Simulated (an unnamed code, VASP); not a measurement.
## C (Graphite 3R) in two plane-wave programs

One calculation is typed for both programs; each brings its own data sets and cutoff. How far apart do they land? The cell is taken from a series of runs on this material, whose earlier steps may have relaxed or scaled it; both programs get it as it stands.

Calculated with the unnamed code; plane waves, with VASP 6.6.1 beside it; single point at r2SCAN.

## Step 1: Starting point

It takes space group R-3m (No. 166, trigonal). The conventional cell has a = 2.456 Å, b = 2.456 Å, c = 10.041 Å, α = 90.00°, β = 90.00°, γ = 120.00°. Nearest to C lie 3 C at 1.42 Å.

Coordinates:

```xyz
2
Lattice="1.2280 0.7090 3.3470 -1.2280 0.7090 3.3470 0.0000 -1.4180 3.3470" Properties=species:S:1:pos:R:3 pbc="T T T"
C     0.0000    0.0000    1.6467
C     0.0000    0.0000    8.3943
```

## Step 2: VASP: single point, r2SCAN

With cell and atoms fixed, the geometry can't cause a difference; cores, projectors, grids and the points listed under the comparison can.

Lines of VASP's logs that name or quote its potential files are left out.

Contents of INCAR:

```
SYSTEM = C
PREC = Accurate
ENCUT = 520
EDIFF = 1E-06
NELM = 100
ISMEAR = -1
SIGMA = 0.05
LREAL = .FALSE.
ALGO = Normal
METAGGA = R2SCAN
LASPH = .TRUE.
NBANDS = 10
LORBIT = 11
LWAVE = .FALSE.
LCHARG = .FALSE.
KPAR = 4
ISIF = 2
```

Contents of POSCAR:

```
C
1.0
    1.2280287114      0.7090027071      3.3470114498
   -1.2280287114      0.7090027071      3.3470114498
    0.0000000000     -1.4180054142      3.3470114498
C
2
Direct
    0.1640000000      0.1640000000      0.1640000000
    0.8360000000      0.8360000000      0.8360000000
```

Contents of KPOINTS:

```
Automatic mesh
0
Gamma
18 18 18
0 0 0
```

The projector-augmented-wave data sets are C (PBE family, release 64).

On the command line:

```sh
mpirun -np 4 vasp_std
```

Numbers of over 12 decimals in the logs are rounded to 6 here.

Output:

```text
[banner, memory and clock lines left out]
running    4 mpi-ranks, on    1 nodes
 distrk:  each k-point on    1 cores,    4 groups
 distr:  one band on    1 cores,    1 groups

 POSCAR found type information on POSCAR C
 POSCAR found :  1 types and       2 ions
|                                                                             |
|               ----> ADVICE to this user running VASP <----                  |
|                                                                             |
|     You enforced a specific xc type in the INCAR file but a different       |
|     [... a line on the potential file left out ...]
|     I HOPE YOU KNOW WHAT YOU ARE DOING!                                     |
|                                                                             |

 LDA part: xc-table for (None), standard interpolation
 POSCAR, INCAR and KPOINTS ok, starting setup
 FFT: planning ... GRIDC
 FFT: planning ... GRID_SOFT
 FFT: planning ... GRID
 WAVECAR not read
 entering main loop
       N       E                     dE             d eps       ncg     rms          rms(c)
DAV:   1     0.384407581288E+01    0.38441E+01   -0.47333E+03 11866   0.750E+02
DAV:   2    -0.221416776509E+02   -0.25986E+02   -0.24518E+02 15836   0.137E+02
DAV:   3    -0.227185167875E+02   -0.57684E+00   -0.57563E+00 14508   0.181E+01
DAV:   4    -0.227205628771E+02   -0.20461E-02   -0.20459E-02 13930   0.125E+00
DAV:   5    -0.227205708938E+02   -0.80166E-05   -0.80168E-05 14360   0.692E-02    0.585E+00
DAV:   6    -0.200673003949E+02    0.26533E+01   -0.59683E-01 13848   0.518E+00    0.417E+00
DAV:   7    -0.198447545876E+02    0.22255E+00   -0.79048E-01 12970   0.553E+00    0.115E+00
DAV:   8    -0.198471728674E+02   -0.24183E-02   -0.10348E-02 13088   0.819E-01    0.522E-01
DAV:   9    -0.198482810891E+02   -0.11082E-02   -0.75903E-04 12768   0.248E-01    0.317E-02
DAV:  10    -0.198482894105E+02   -0.83214E-05   -0.69412E-06 14390   0.271E-02    0.141E-02
DAV:  11    -0.198482945167E+02   -0.51062E-05   -0.27472E-06 12882   0.147E-02    0.646E-04
DAV:  12    -0.198482944631E+02    0.53661E-07   -0.21726E-08  8918   0.128E-03
   1 F= -.19848294E+02 E0= -.19848292E+02  d E =-.400058E-05
```

OUTCAR, selected parts (step 2):

```text
ion  position               nearest neighbor table
   1  0.164  0.164  0.164-   2 1.42   2 1.42   2 1.42
   2  0.836  0.836  0.836-   1 1.42   1 1.42   1 1.42

  LATTYP: Found a trigonal (rhomboedric) cell.
 ALAT       =     3.6350000000
 COS(alpha) =     0.7717355882

 Subroutine GETGRP returns: Found 12 space group operations
 (whereof 12 operations were pure point group operations)

The static configuration has the point symmetry D_3d.

 Found    580 irreducible k-points:

   k-points           NKPTS =    580   k-points in BZ     NKDIM =    580   number of bands    NBANDS=     10

   dimension x,y,z NGX =    28 NGY =   28 NGZ =   28
   dimension x,y,z NGXF=    56 NGYF=   56 NGZF=   56

   ENCUT  =  520.0 eV  38.22 Ry    6.18 a.u.   6.76  6.76  6.76*2*pi/ulx,y,z

   NELECT =       8.0000    total number of electrons

 k-points in reciprocal lattice and weights: Automatic mesh
   0.00000000  0.00000000  0.00000000       0.000
   0.05555556  0.00000000  0.00000000       0.001
   0.11111111  0.00000000  0.00000000       0.001
   0.16666667  0.00000000  0.00000000       0.001
   0.22222222  0.00000000  0.00000000       0.001
   0.27777778  0.00000000  0.00000000       0.001
   0.33333333  0.00000000  0.00000000       0.001
   0.38888889 -0.00000000  0.00000000       0.001
   0.44444444  0.00000000  0.00000000       0.001
[...]
-0.44444444  0.50000000  0.44444444       0.001
   0.50000000  0.50000000  0.50000000       0.000

 average (electrostatic) potential at core
       1 -52.8293       2 -52.8293

 E-fermi :   4.7192

 k-point     1 :       0.0000    0.0000    0.0000
  band No.  band energies     occupation
      1     -16.2587      2.00000
      2      -2.2872      2.00000
      3       1.5544      2.00000
      4       1.5544      2.00000
      5       9.1090      0.00000
      6      13.4764      0.00000
      7      13.4764      0.00000
      8      17.1516      0.00000
      9      18.0791      0.00000
    ...

 k-point     2 :       0.0556    0.0000    0.0000
  band No.  band energies     occupation
      1     -16.1794      2.00000
      2      -2.2068      2.00000
      3       1.2316      2.00000
      4       1.3870      2.00000
      5       9.2169      0.00000
      6      13.5293      0.00000
      7      13.8135      0.00000
      8      16.8605      0.00000
      9      18.2236      0.00000
    ...

 k-point     3 :       0.1111    0.0000    0.0000
  band No.  band energies     occupation
      1     -15.9421      2.00000
      2      -1.9665      2.00000
      3       0.3472      2.00000
      4       0.9430      2.00000
      5       9.5388      0.00000
      6      13.5999      0.00000
      7      14.7616      0.00000
      8      16.0505      0.00000
      9      18.6829      0.00000
    ...

  Total        0.0886538      0.0886538      0.1066679      0.0000000      0.0000000      0.0000000
  in kB        8.1234952      8.1234952      9.7741625      0.0000000      0.0000000      0.0000000
  external PRESSURE =       8.6737177 kB  Pullay stress =       0.0000000 kB

  energy-cutoff  :      520.00
  volume of cell :       17.48
      direct lattice vectors                 reciprocal lattice vectors
     1.228028711  0.709002707  3.347011450     0.407156604  0.235071975  0.099591333
    -1.228028711  0.709002707  3.347011450    -0.407156604  0.235071975  0.099591333
     0.000000000 -1.418005414  3.347011450     0.000000000 -0.470143950  0.099591333

 POSITION                                       TOTAL-FORCE (eV/Angst)
 -----------------------------------------------------------------------------------
      0.00000      0.00000      1.64673         0.000000      0.000000      0.906623
      0.00000      0.00000      8.39430         0.000000     -0.000000     -0.906623
 -----------------------------------------------------------------------------------
    total drift:                                0.000000     -0.000000      0.000000

  FREE ENERGIE OF THE ION-ELECTRON SYSTEM (eV)
  ---------------------------------------------------
  free  energy   TOTEN  =       -19.8482944631 eV

  energy  without entropy=      -19.8482904625  energy(sigma->0) =      -19.84829246

 total charge
# of ion       s       p       d       tot
------------------------------------------
    1        0.879   1.785   0.000   2.664
    2        0.879   1.785   0.000   2.664
--------------------------------------------------
tot          1.758   3.570   0.000   5.328

[... 3 further parts left out ...]
```

The run ends at a pressure of 0.87 GPa, with forces up to 0.91 eV/Å.

## Step 3: unnamed code: single point, r2SCAN

The unnamed code runs on its default PAW (the set named soft_2) files.

The same cell, functional, mesh and smearing now go to the unnamed code, which takes its cutoff from its data sets.

Contents of input.yaml:

```yaml
crystal:
  lattice:
    - [1.2280287114, 0.7090027071, 3.3470114498]
    - [-1.2280287114, 0.7090027071, 3.3470114498]
    - [0.0, -1.4180054142, 3.3470114498]
  atoms:
    - { symbol: C, position: [0.164, 0.164, 0.164] }
    - { symbol: C, position: [0.836, 0.836, 0.836] }
kpoints:
  mp_grid: { grid: [18, 18, 18] }
  band_path:
    path:
      - [[0.0, 0.0, 0.0], [0.5, 0.5, 0.5], [0.803418, 0.196582, 0.5]]
      - [[0.5, -0.196582, 0.196582], [0.5, 0.0, 0.0], [0.0, 0.0, 0.0], [0.348291, -0.348291, 0.0]]
      - [[0.651709, 0.0, 0.348291], [0.5, 0.0, 0.5]]
    npoints: 11
scf:
  occupations: { method: fermi_dirac, width: 0.05 }
  n_extra_bands: 12
hamiltonian:
  xc: r2scan
  pseudopotentials: { kind: paw }
output:
  forces: true
  stress: true
  dos:
    projected: true
    de: 0.05
    e_range: [-30, 12]
    nscf_kmesh: { grid: [26, 26, 26] }
  fatbands: true
```

On the command line:

```sh
dft run input.yaml --threads 4 --pin off --max-ram 12288MiB --backend cpu --events-out ev --progress --plain --runs-dir out
```

Output:

```text
basis.fft_grid_basis auto: the FFT boxes are laid along the combinations [[1, 0, -1], [0, 1, -1], [0, 0, 1]] of the cell's own vectors, 2.456, 2.456 and 3.635 Å long. The dense box has 18×18×27 points. Along the cell's own vectors, as sized, it would have 27×27×27, 2.25 times as many. Of the 12 symmetry operations that the crystal satisfies within crystal.symmetry.tolerance (time reversal apart; of a slab, those that [...]
scf.n_extra_bands = 12 over 4 filled bands (N_el = 8.0): the run solves 16 bands
Engine: dft, x86_64-unknown-linux-gnu
Pseudopotentials: kind: paw
Pseudopotential: C, paw, valence charge 4, recommended cutoff 500 eV (meta_gga), C.paw
Functional definition: r2SCAN
  parameter k0 = 0.174
  parameter k1 = 0.065
  parameter a1 = 4.9479
  exchange = r2scan_x(k0 = k0, k1 = k1, a1 = a1)
  correlation = r2scan_c
Crystal: 2 atoms, lattice volume = 17.485 Å³
Basis set: ecut = 500 eV, 439 PW (Γ), FFT grids on a1−a3, a2−a3, a3, exchange–correlation on 72×72×108 points (64 copies of the dense FFT grid, shifted against one another)
Bands: 16, of which v1, the nominal top of the filled ones, is band 4 counted from 1 (3 counted from 0)
Symmetry: 12 space group operations
Space group: R-3m (ITA 166), of the structure as read, at distance tolerance 2.6e-5 Å
k-points: 580 of 5832
Non-local potential: C, projectors of the file, l = 0: 2, l = 1: 2, l = 2: 1
PAW form: soft (Blöchl's): semilocal exchange-correlation on the pseudo side does not see the compensation charge
PAW frozen core: C, regenerated for the run's functional (the file was generated under x = pbe(κ = 0.804, μ = 0.219515), c = pbe(β = 0.066725))
PAW one-centre angular grid: C, 302 points (default); XC on 239 of its mesh's 2573 points in the sphere
Initial density: superposition of atomic densities (neutral atoms: chi_scale 0, normalization atom), corrected by the library's trained network
Initial wavefunctions: pseudopotential atomic-orbital guess
Functional: x = r2scan, c = r2scan; τ floored in thin density (d = 2e-4 eV/Å³)
SCF iter   1: F=—  HF=-503.270923 eV  |F-HF|=—  |Δ(HF+E_count)|=         —  Δρ=7.36e-3  dr2=2.88e-3  dr2_τ=4.09e-1  ethr=1.77e-3  ⟨swp⟩=5.7  Hψ=46727  notcnv=0  defer=1851
preconditioner: auto → none  [insulator: Δε(μ)=0.794 eV  Ē_g=30.858 eV  σ=0.050 eV  W_gap=1.00  n_scr=2 (ndim 8)  ℏωp=25.1 eV  f_vac=0.003  D(μ)=0.00/eV (n_scr^D=0)  ε∞_Penn≈1.7]
SCF iter   2: F=—  HF=-503.308553 eV  |F-HF|=—  |Δ(HF+E_count)|=   3.76e-2  Δρ=4.73e-3  dr2=1.14e-3  dr2_τ=7.16e-5  ethr=3.60e-5  ⟨swp⟩=2.0  Hψ=19901  notcnv=0  defer=3300
SCF iter   3: F=—  HF=-503.308667 eV  |F-HF|=—  |Δ(HF+E_count)|=   1.14e-4  Δρ=1.75e-3  dr2=1.93e-4  dr2_τ=1.47e-5  ethr=1.43e-5  ⟨swp⟩=2.4  Hψ=8632  notcnv=0  defer=3300
SCF iter   4: F=—  HF=-503.308661 eV  |F-HF|=—  |Δ(HF+E_count)|=   5.54e-6  Δρ=2.51e-4  dr2=3.72e-6  dr2_τ=4.38e-7  ethr=2.42e-6  ⟨swp⟩=1.6  Hψ=6965  notcnv=0  defer=3300
SCF iter   5: F=—  HF=-503.308662 eV  |F-HF|=—  |Δ(HF+E_count)|=   1.01e-6  Δρ=7.66e-5  dr2=3.70e-7  dr2_τ=1.43e-8  ethr=4.65e-8  ⟨swp⟩=1.1  Hψ=6158  notcnv=0  defer=3300
SCF iter   6: F=-503.308662 eV  HF=-503.308662 eV  |F-HF|=2.12e-10  |Δ(HF+E_count)|=   8.68e-9  Δρ=4.78e-6  dr2=1.26e-9  dr2_τ=8.19e-11  ethr=1.25e-9  ⟨swp⟩=9.5  Hψ=48474  notcnv=0
SCF 1 converged in 6 iterations: F = -503.308662 eV  dr2 = 1.26e-9
  greatest PAW one-centre occupation: 0.687 electrons in one spin orbital (limit 2), on the C atom at site 1 (counted from 0), in its partial waves of l = 0
NSCF: frozen V_eff on 69 k-points
NSCF: frozen V_eff on 1652 k-points
SCF converged after 6 iterations
Free energy (F): -503.308662 eV
Harris-Foulkes:  -503.308662 eV  (|F-HF|=2.12e-10)
Internal energy: -503.308658 eV  (E = F + TS)
E sigma→0 (E₀):  -503.308660 eV
Entropy (-TS):   -0.000004 eV (-0.002 meV/atom)
Fermi energy:    7.059083 eV
--- Per-component energies (eV) ---
  E_band       = -21.530692
  E_kinetic    = 181.731612
  E_local      = -303.118596  (includes V_loc(G=0)·N_el)
  E_nonlocal   = 53.897708
  E_hartree    = 91.484500
  E_xc         = -94.465880
  E_vxc        = -130.814876  (∫ρ·V_xc dr)
  E_paw        = -201.743322  (= ΣΔE_a)
  E_vpaw       = -13.488257  (= ΣTr[D̂ρ^β])
  E_aug_tail   = 0.000010  (compensation charges beyond the density's cutoff)
  E_vtau       = 7.292874  (kinetic-family band-sum trace: ∫τ·v_τ [+ j·A + Jᵃ·Aᵃ] dr)
  E_ewald      = -231.045142
  E_core_change = -0.049547  (= ΣΔE_core)
  E_smearing   = -0.000004  (= −TS)
  E_closure    = 0.000000  (closes the sum)
  Σ components = -503.308662   (vs F -503.308662, Δ=0.00e0)
--- Forces (eV/Å), atoms counted from 1 ---
  atom   1  C      0.00000000     0.00000000     0.91580218
  atom   2  C     -0.00000000    -0.00000000    -0.91580218
  max |Σ_I F_I| component: 1.11e-16 eV/Å
--- Stress (GPa, compression-positive) ---
       -0.265416      -0.000000      -0.000000
       -0.000000      -0.265416       0.000000
       -0.000000       0.000000       1.080310
  P = ⅓ Tr σ = 0.1832 GPa (1.832 kbar)
--- Band table (eV; the first three rows and the last of 580) ---
  k-point 0: bands = [-13.9250, 0.0501, 3.8676, 3.8676, 11.4294, 15.8490, 15.8490, 19.4813, ... 8 higher]
  k-point 1: bands = [-13.8459, 0.1306, 3.5460, 3.7012, 11.5374, 15.8986, 16.1836, 19.1911, ... 8 higher]
  k-point 2: bands = [-13.6089, 0.3711, 2.6642, 3.2595, 11.8595, 15.9612, 17.1262, 18.3821, ... 8 higher]
  k-point 579: bands = [-13.6217, -2.0047, 3.8458, 3.8458, 15.8076, 15.8076, 18.2540, 19.5348, ... 8 higher]
```

Wall time 8.6 s (4 threads of Intel Xeon Platinum 8488C (Sapphire Rapids), shared host); peak memory 0.67 GiB.

## Step 4: Differences

Known differences besides the PAW data sets themselves: VASP keeps PBE cores, the unnamed code makes them for the functional; the cutoff is 500 eV in the unnamed code and 520 eV in VASP. Total energies have different zeros and are not compared.

Both answers:

```
              quantity  unnamed  VASP  difference
        pressure (GPa)    0.18   0.87       -0.68
gap on the k mesh (eV)   0.793  0.792      +0.001
```

Forces (eV/Å; atoms numbered as in POSCAR):

```
atom       unnamed x, y, z          VASP x, y, z
  C1   0.000, 0.000, 0.916   0.000, 0.000, 0.907
  C2  0.000, 0.000, -0.916  0.000, 0.000, -0.907
```

The forces differ by 5.3 meV/Å r.m.s., which is 1.0 % of the r.m.s. force of 0.52 eV/Å (both taken over all components).

## Step 5: What came out

| Quantity | Value |
| --- | --- |
| r.m.s. force difference (single point, r2SCAN) | 1.0 % of the r.m.s. force |
| difference in pressure (single point, r2SCAN) | -0.68 GPa |

The difference in pressure is -0.68 GPa (single point, r2SCAN), within the 1 GPa picked in this series as the mark of a large difference. How closely two codes agree says nothing of how well the functional describes the real material.

[Lines on the potential files, build, host, timing and source positions are cut from VASP's logs without a mark.]

[Logs are printed without paths, hosts, clocks, repeated set-up lines and the standing remarks that a program may print on its own settings, such as how far it seeks lower states.]

[Hosts, paths, dates, database ids (printed as entryN), source tags and the programs' standing remarks are cut or masked in the printed files.]
